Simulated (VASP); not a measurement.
# Rb2IrF6 (P-3m1) in VASP: further runs

The runs below take Rb2IrF6 through single point, with LDA, BLYP+D3(BJ), r2SCAN+D4.

All numbers are computed with VASP 6.6.1; they aren't measurements. Logs are shortened: lines on timing, memory, paths and dates and some standing lists are left out, and cuts for length are marked.

## (1) The cell of the first run

It takes space group P-3m1 (No. 164, trigonal). The conventional cell has a = 5.779 Å, b = 5.779 Å, c = 4.576 Å, α = 90.00°, β = 90.00°, γ = 120.00°. Within 3.7 Å of Rb (site symmetry 3m) lie 12 F at 2.80 to 2.92 Å and 3 Ir at 3.59 Å. Ir (site symmetry -3m) has 6 F at 1.93 Å within 2.6 Å. F (site symmetry m) has 1 Ir at 1.93 Å and 8 F at 2.65 to 2.97 Å and 4 Rb at 2.80 to 2.92 Å within 3.0 Å.

## (2) Single point, LDA

File INCAR:

```
  PREC = Accurate
  ENCUT = 520
  EDIFF = 1E-7
  ISMEAR = -1
  SIGMA = 0.05
  LREAL = F
  LASPH = T
  NELM = 60
  ALGO = Normal
  ISIF = 2
  LWAVE = F
  LCHARG = F
  NBANDS = 44
```

File KPOINTS:

```
Automatic mesh
0
Gamma
  6 6 6
```

File POSCAR:

```
Rb2IrF6
1.0
    5.7786321727      0.0000000000      0.0000000000
   -2.8893160864      5.0044422607      0.0000000000
    0.0000000000      0.0000000000      4.5763385231
Rb Ir F
2 1 6
Direct
    0.6666666667      0.3333333333      0.2127133144
    0.3333333333      0.6666666667      0.7872866856
    0.0000000000      0.0000000000      0.5000000000
    0.1620128357      0.3240256714      0.2714597419
    0.6759743286      0.8379871643      0.2714597419
    0.1620128357      0.8379871643      0.2714597419
    0.3240256714      0.1620128357      0.7285402581
    0.8379871643      0.6759743286      0.7285402581
    0.8379871643      0.1620128357      0.7285402581
```

Potentials or basis: VASP PAW LDA potentials, release 64 (Rb_sv, Ir, F).

Started as:

```
$ cat potpaw_LDA.64/Rb_sv/POTCAR potpaw_LDA.64/Ir/POTCAR potpaw_LDA.64/F/POTCAR > POTCAR
$ mpirun -np 1 vasp_std > vasp.out
```

OUTCAR:

```text
PREC = Accurate
   ENCUT = 520
   EDIFF = 1E-7
   ISMEAR = -1
   LREAL = F
   LASPH = T
   NELM = 60
   ISIF = 2

 ion  position               nearest neighbor table
   1  0.667  0.333  0.213-   9 2.80   7 2.80   8 2.80   4 2.90   5 2.90   6 2.90   6 2.90   4 2.90
                             5 2.90   9 2.92   7 2.92   8 2.92   3 3.59   3 3.59   3 3.59   2 3.86
   2  0.333  0.667  0.787-   6 2.80   5 2.80   4 2.80   8 2.90   7 2.90   9 2.90   9 2.90   8 2.90
                             7 2.90   6 2.92   5 2.92   4 2.92   3 3.59   3 3.59   3 3.59   1 3.86
   3  0.000  0.000  0.500-   5 1.93   7 1.93   4 1.93   8 1.93   6 1.93   9 1.93   1 3.59   2 3.59
                             1 3.59   2 3.59   1 3.59   2 3.59
   4  0.162  0.324  0.271-   3 1.93   2 2.80   1 2.90   1 2.90   2 2.92
   5  0.676  0.838  0.271-   3 1.93   2 2.80   1 2.90   1 2.90   2 2.92
   6  0.162  0.838  0.271-   3 1.93   2 2.80   1 2.90   1 2.90   2 2.92
   7  0.324  0.162  0.729-   3 1.93   1 2.80   2 2.90   2 2.90   1 2.92
   8  0.838  0.676  0.729-   3 1.93   1 2.80   2 2.90   2 2.90   1 2.92
   9  0.838  0.162  0.729-   3 1.93   1 2.80   2 2.90   2 2.90   1 2.92

  LATTYP: Found a hexagonal cell.
 ALAT       =     5.7786321727
 C/A-ratio  =     0.7919414814

  Lattice vectors:

 A1 = (   5.7786321727,   0.0000000000,   0.0000000000)
 A2 = (  -2.8893160864,   5.0044422607,   0.0000000000)
 A3 = (   0.0000000000,   0.0000000000,   4.5763385231)

Analysis of symmetry for initial positions (statically):
=====================================================================
 Subroutine PRICEL returns:
 Original cell was already a primitive cell.

 Routine SETGRP: Setting up the symmetry group for a
 hexagonal supercell.

 Subroutine GETGRP returns: Found 12 space group operations
 (whereof 12 operations were pure point group operations)
 out of a pool of 24 trial point group operations.

The static configuration has the point symmetry D_3d.

Analysis of symmetry for dynamics (positions and initial velocities):
=====================================================================
 Subroutine PRICEL returns:
 Original cell was already a primitive cell.

 Routine SETGRP: Setting up the symmetry group for a
 hexagonal supercell.

 Subroutine GETGRP returns: Found 12 space group operations
 (whereof 12 operations were pure point group operations)
 out of a pool of 24 trial point group operations.

The dynamic configuration has the point symmetry D_3d.

 Subroutine INISYM returns: Found 12 space group operations
 (whereof 12 operations are pure point group operations),
 and found     1 'primitive' translations

----------------------------------------------------------------------------------------

                                     Primitive cell

  volume of cell :     132.3424

  direct lattice vectors                    reciprocal lattice vectors
     5.778632173  0.000000000  0.000000000     0.173051333  0.099911234  0.000000000
    -2.889316086  5.004442261  0.000000000     0.000000000  0.199822467  0.000000000
     0.000000000  0.000000000  4.576338523     0.000000000  0.000000000  0.218515303

  length of vectors
     5.778632173  5.778632173  4.576338523     0.199822467  0.199822467  0.218515303

  position of ions in fractional coordinates (direct lattice)
     0.666666667  0.333333333  0.212713314
     0.333333333  0.666666667  0.787286686
     0.000000000  0.000000000  0.500000000
     0.162012836  0.324025671  0.271459742
     0.675974329  0.837987164  0.271459742
     0.162012836  0.837987164  0.271459742
     0.324025671  0.162012836  0.728540258
     0.837987164  0.675974329  0.728540258
     0.837987164  0.162012836  0.728540258

  ion indices of the primitive-cell ions
   primitive index   ion index
                 1           1
                 2           2
                 3           3
                 4           4
                 5           5
                 6           6
                 7           7
                 8           8
                 9           9

----------------------------------------------------------------------------------------

 KPOINTS: Automatic mesh

Automatic generation of k-mesh.
 Grid dimensions read from file:
 generate k-points for:    6    6    6

 Generating k-lattice:

  Cartesian coordinates                     Fractional coordinates (reciprocal lattice)
     0.028841889  0.016651872  0.000000000     0.166666667  0.000000000  0.000000000
     0.000000000  0.033303745  0.000000000     0.000000000  0.166666667  0.000000000
     0.000000000  0.000000000  0.036419217     0.000000000  0.000000000  0.166666667

  Length of vectors
     0.033303745  0.033303745  0.036419217

  Shift w.r.t. Gamma in fractional coordinates (k-lattice)
     0.000000000  0.000000000  0.000000000

 Subroutine IBZKPT returns following result:
 ===========================================

 Found     34 irreducible k-points:

 Following reciprocal coordinates:
            Coordinates               Weight
  0.000000  0.000000  0.000000      1.000000
  0.166667  0.000000  0.000000      6.000000
  0.333333  0.000000  0.000000      6.000000
  0.500000  0.000000  0.000000      3.000000
  0.166667  0.166667  0.000000      6.000000
  0.333333  0.166667  0.000000     12.000000
[... 16 lines left out ...]
  0.500000  0.000000  0.333333      6.000000
  0.166667  0.166667  0.333333     12.000000
 [... further k-points ...]
   k-points           NKPTS =     34   k-points in BZ     NKDIM =     34   number of bands    NBANDS=     44
   number of dos      NEDOS =    301   number of ions     NIONS =      9
   total plane-waves  NPLWV =  82944
   dimension x,y,z NGX =    48 NGY =   48 NGZ =   36
   dimension x,y,z NGXF=    96 NGYF=   96 NGZF=   72
   ions per type =               2   1   6
   NGX,Y,Z   is equivalent  to a cutoff of  13.81, 13.81, 13.08 a.u.
   NGXF,Y,Z  is equivalent  to a cutoff of  27.62, 27.62, 26.16 a.u.
 SYSTEM =  unknown system
   PREC   = accura    normal or accurate (medium, high low for compatibility)
   ISTART =      0    job   : 0-new  1-cont  2-samecut
   ICHARG =      2    charge: 1-file 2-atom 10-const
   ISPIN  =      1    spin polarized calculation?
   LNONCOLLINEAR =      F non collinear calculations
   LSORBIT =      F    spin-orbit coupling
   LASPH  =      T    aspherical Exc in radial PAW
   ENCUT  =  520.0 eV  38.22 Ry    6.18 a.u.  10.74 10.74  8.51*2*pi/ulx,y,z
   NELM   =     60;   NELMIN=  2; NELMDL= -5     # of ELM steps
   EDIFF  = 0.1E-06   stopping-criterion for ELM
   LREAL  =      F    real-space projection
   EDIFFG = 0.1E-05   stopping-criterion for IOM
   NSW    =      0    number of steps for IOM
   IBRION =     -1    ionic relax: 0-MD 1-quasi-New 2-CG
   NFREE  =      0    steps in history (QN), initial steepest desc. (CG)
   ISIF   =      2    stress and relaxation
   ISYM   =      2    0-nonsym 1-usesym 2-fastsym
   POTIM  = 0.5000    time-step for ionic-motion
   TEBEG  =    0.0;   TEEND  =   0.0 temperature during run
   PSTRESS=    0.0 pullay stress
   NELECT =      69.0000    total number of electrons
   NUPDOWN=      -1.0000    fix difference up-down
   EMIN   =  10.00;   EMAX   =-10.00  energy-range for DOS
   EFERMI =   0.00;   METHOD = LEGACY
   ISMEAR =    -1;   SIGMA  =   0.05  broadening in eV -4-tet -1-fermi 0-gaus
   EFERMI_NEDOS =   21; number of points for ismear=-14 and -15
   IALGO  =     38    algorithm
   IMIX   =      4    mixing-type and parameters
     AMIX     =   0.40;   BMIX     =  1.00
     AMIX_MAG =   1.60;   BMIX_MAG =  1.00
  volume/ion in A,a.u.               =      14.70        99.23
  Fermi-wavevector in a.u.,A,eV,Ry     =   1.317624  2.489949 23.621531  1.736134
  Thomas-Fermi vector in A             =   2.447652
   LORBIT       =      0    0 simple, 1 ext, 2 COOP (PROOUT), +10 PAW based schemes
   GGA     = CA    functional components
   LHFCALC =     F    Hartree Fock is set to
   AEXX    =    0.0000 exact exchange contribution
   IVDW    =     0    specifies the selected vdW correction
   LEPSILON=     F    determine dielectric tensor
   LRPA    =     F    only Hartree local field effects (RPA)
 non-spin polarized calculation
  energy-cutoff  :      520.00
  volume of cell :      132.34
 maximum number of plane-waves:      3582
 NGX is ok and might be reduce to    48
   NGX = 21   NGY = 21   NGZ = 17

 number of electron      68.9999976 magnetization

 Free energy of the ion-electron system (eV)
  ---------------------------------------------------
  ext. energy  EPLUGINS =         0.00000000
  ---------------------------------------------------
  free energy    TOTEN  =       -46.21016654 eV

  energy without entropy =      -46.10689948  energy(sigma->0) =      -46.15853301

 E-fermi :   0.6757     XC(G=0): -10.4113

 val. band max:        0.6719567712   @ k =   0.3333   0.0000   0.0000
 cond. band min:       0.6875671614   @ k =   0.3333   0.1667   0.0000
 fundamental gap:      0.0156103901
 Fermi energy:         0.6757009764

 k-point     1 :       0.0000    0.0000    0.0000
  band No.  band energies     occupation
      1     -23.9737      2.00000
      2     -23.7019      2.00000
      3     -22.2628      2.00000
      4     -21.9381      2.00000
      5     -21.9381      2.00000
      6     -21.7705      2.00000
[... 36 lines left out ...]
     43       9.3243      0.00000
     44       9.5520      0.00000

 k-point     2 :       0.1667    0.0000    0.0000
  band No.  band energies     occupation
      1     -23.9479      2.00000
      2     -23.7110      2.00000
      3     -22.2962      2.00000
      4     -21.9551      2.00000
      5     -21.9358      2.00000
      6     -21.7733      2.00000
[... 36 lines left out ...]
     43       9.5962      0.00000
     44       9.7072      0.00000

 k-point     3 :       0.3333    0.0000    0.0000
  band No.  band energies     occupation
      1     -23.8850      2.00000
      2     -23.7386      2.00000
      3     -22.3630      2.00000
      4     -21.9812      2.00000
      5     -21.9317      2.00000
      6     -21.7797      2.00000
[... 976 lines left out ...]
     43       9.6392      0.00000
     44      10.0724      0.00000

 k-point    24 :       0.1667    0.1667    0.3333
  band No.  band energies     occupation
      1     -23.8255      2.00000
      2     -23.7321      2.00000
      3     -22.3165      2.00000
      4     -22.0204      2.00000
      5     -21.9854      2.00000
      6     -21.7652      2.00000
[... 36 lines left out ...]
     43       9.4404      0.00000
     44      10.1153      0.00000

 [... further k-points ...]
[... 5 lines left out ...]
  --------------------------------------------------------------------------------------
  -------------------------------------------------------------------------------------
  Total        0.9817808      0.9817808      0.7543601     -0.0000000      0.0000000     -0.0000000
  in kB       11.8857403     11.8857403      9.1325160     -0.0000000      0.0000000     -0.0000000
  external PRESSURE =      10.9679989 kB  Pullay stress =       0.0000000 kB

 VOLUME and BASIS-vectors are now :
 -----------------------------------------------------------------------------
  energy-cutoff  :      520.00
  volume of cell :      132.34
      direct lattice vectors                 reciprocal lattice vectors
     5.778632173  0.000000000  0.000000000     0.173051333  0.099911234  0.000000000
    -2.889316086  5.004442261  0.000000000     0.000000000  0.199822467  0.000000000
     0.000000000  0.000000000  4.576338523     0.000000000  0.000000000  0.218515303

 POSITION                                       TOTAL-FORCE (eV/Angst)
 -----------------------------------------------------------------------------------
      2.88932      1.66815      0.97345         0.000000     -0.000000     -0.009422
     -0.00000      3.33629      3.60289         0.000000     -0.000000      0.009422
      0.00000      0.00000      2.28817         0.000000     -0.000000     -0.000000
     -0.00000      1.62157      1.24229        -0.000000      0.218120     -0.147029
      1.48500      4.19366      1.24229        -0.188898     -0.109060     -0.147029
     -1.48500      4.19366      1.24229         0.188898     -0.109060     -0.147029
      1.40432      0.81078      3.33405         0.188898      0.109060      0.147029
      2.88932      3.38287      3.33405         0.000000     -0.218120      0.147029
      4.37431      0.81078      3.33405        -0.188898      0.109060      0.147029
 -----------------------------------------------------------------------------------
    total drift:                               -0.000000      0.000000     -0.000000

  FREE ENERGIE OF THE ION-ELECTRON SYSTEM (eV)
  ---------------------------------------------------
  free  energy   TOTEN  =       -46.2101665378 eV

  energy  without entropy=      -46.1068994819  energy(sigma->0) =      -46.15853301
```

It took 2.2 min on 1 thread of Intel Xeon 6975P-C (Granite Rapids), shared host; peak memory 0.33 GiB.

What came out:

* Free energy: -46.2102 eV
* Pressure: 1.1 GPa
* Largest force: 0.263 eV/Å
* Band gap on the k mesh: zero (an odd number of electrons rules out a gap without spin polarisation)

Forces on the atoms (eV/Å):
```
Rb   0.000  0.000 -0.009
Rb   0.000  0.000  0.009
Ir   0.000  0.000  0.000
F    0.000  0.218 -0.147
F   -0.189 -0.109 -0.147
F    0.189 -0.109 -0.147
F    0.189  0.109  0.147
F    0.000 -0.218  0.147
F   -0.189  0.109  0.147
```

Stress tensor (GPa, compression positive):
```
1.19 0.00 0.00
0.00 1.19 0.00
0.00 0.00 0.91
```

Caveat: spin-orbit coupling is left out, which moves the levels of the heavy elements; an odd number of electrons without spin polarisation forces a metal; a magnetic or distorted state may lie lower.

(Part 1 of 2 ends here.)
